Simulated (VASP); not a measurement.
Here is a VASP 6.6.1 calculation.

INCAR

```
PREC = Accurate
ENCUT = 600
EDIFF = 1E-6
ISMEAR = -1
SIGMA = 0.05
LREAL = F
LASPH = T
NELM = 80
ALGO = Normal
ISIF = 3
LWAVE = F
LCHARG = F
GGA = PE
IBRION = 2
NSW = 60
EDIFFG = -0.01
```

Contents of KPOINTS:

```
regular mesh
0
Gamma
  6 4 3
```

File POSCAR:

```
SrMg3
1.0
    3.4819150000      0.0000000000      0.0000000000
    0.0000000000      5.4448420000      0.0000000000
    0.0000000000      0.0000000000      6.3034160000
Sr Mg
1 3
Direct
    0.5000000000      0.0000000000      0.1617390000
    0.5000000000      0.5000000000      0.8085480000
    0.0000000000      0.5000000000      0.3733820000
    0.0000000000      0.0000000000      0.6563310000
```

Potentials or basis: VASP PAW PBE potentials, release 64 (Sr_sv, Mg).

Run with:

```console
$ cat potpaw_PBE.64/Sr_sv/POTCAR potpaw_PBE.64/Mg/POTCAR > POTCAR
$ mpirun -np 1 vasp_std > vasp.out
```

Q: Predict the relaxed volume.

A: 30.54 Å³/atom.

Q: What does it give for the space group after relaxing (to 0.05 Å)?

A: Pmm2 (No. 25).

Final structure:
```
CELL_PARAMETERS angstrom
3.67889 0.00000 0.00000
0.00000 5.28776 0.00000
0.00000 0.00000 6.28060
ATOMIC_POSITIONS crystal
Sr 0.50000 0.00000 0.16448
Mg 0.50000 0.50000 0.79397
Mg 0.00000 0.50000 0.38014
Mg 0.00000 0.00000 0.66141
```

Cost: the PBE cell relaxation behind this (4 atoms in its input) took 4.4 min of wall time on one MPI rank of Intel Xeon Platinum 8259CL (Skylake/Cascade Lake). The host was shared, so the time is rough.
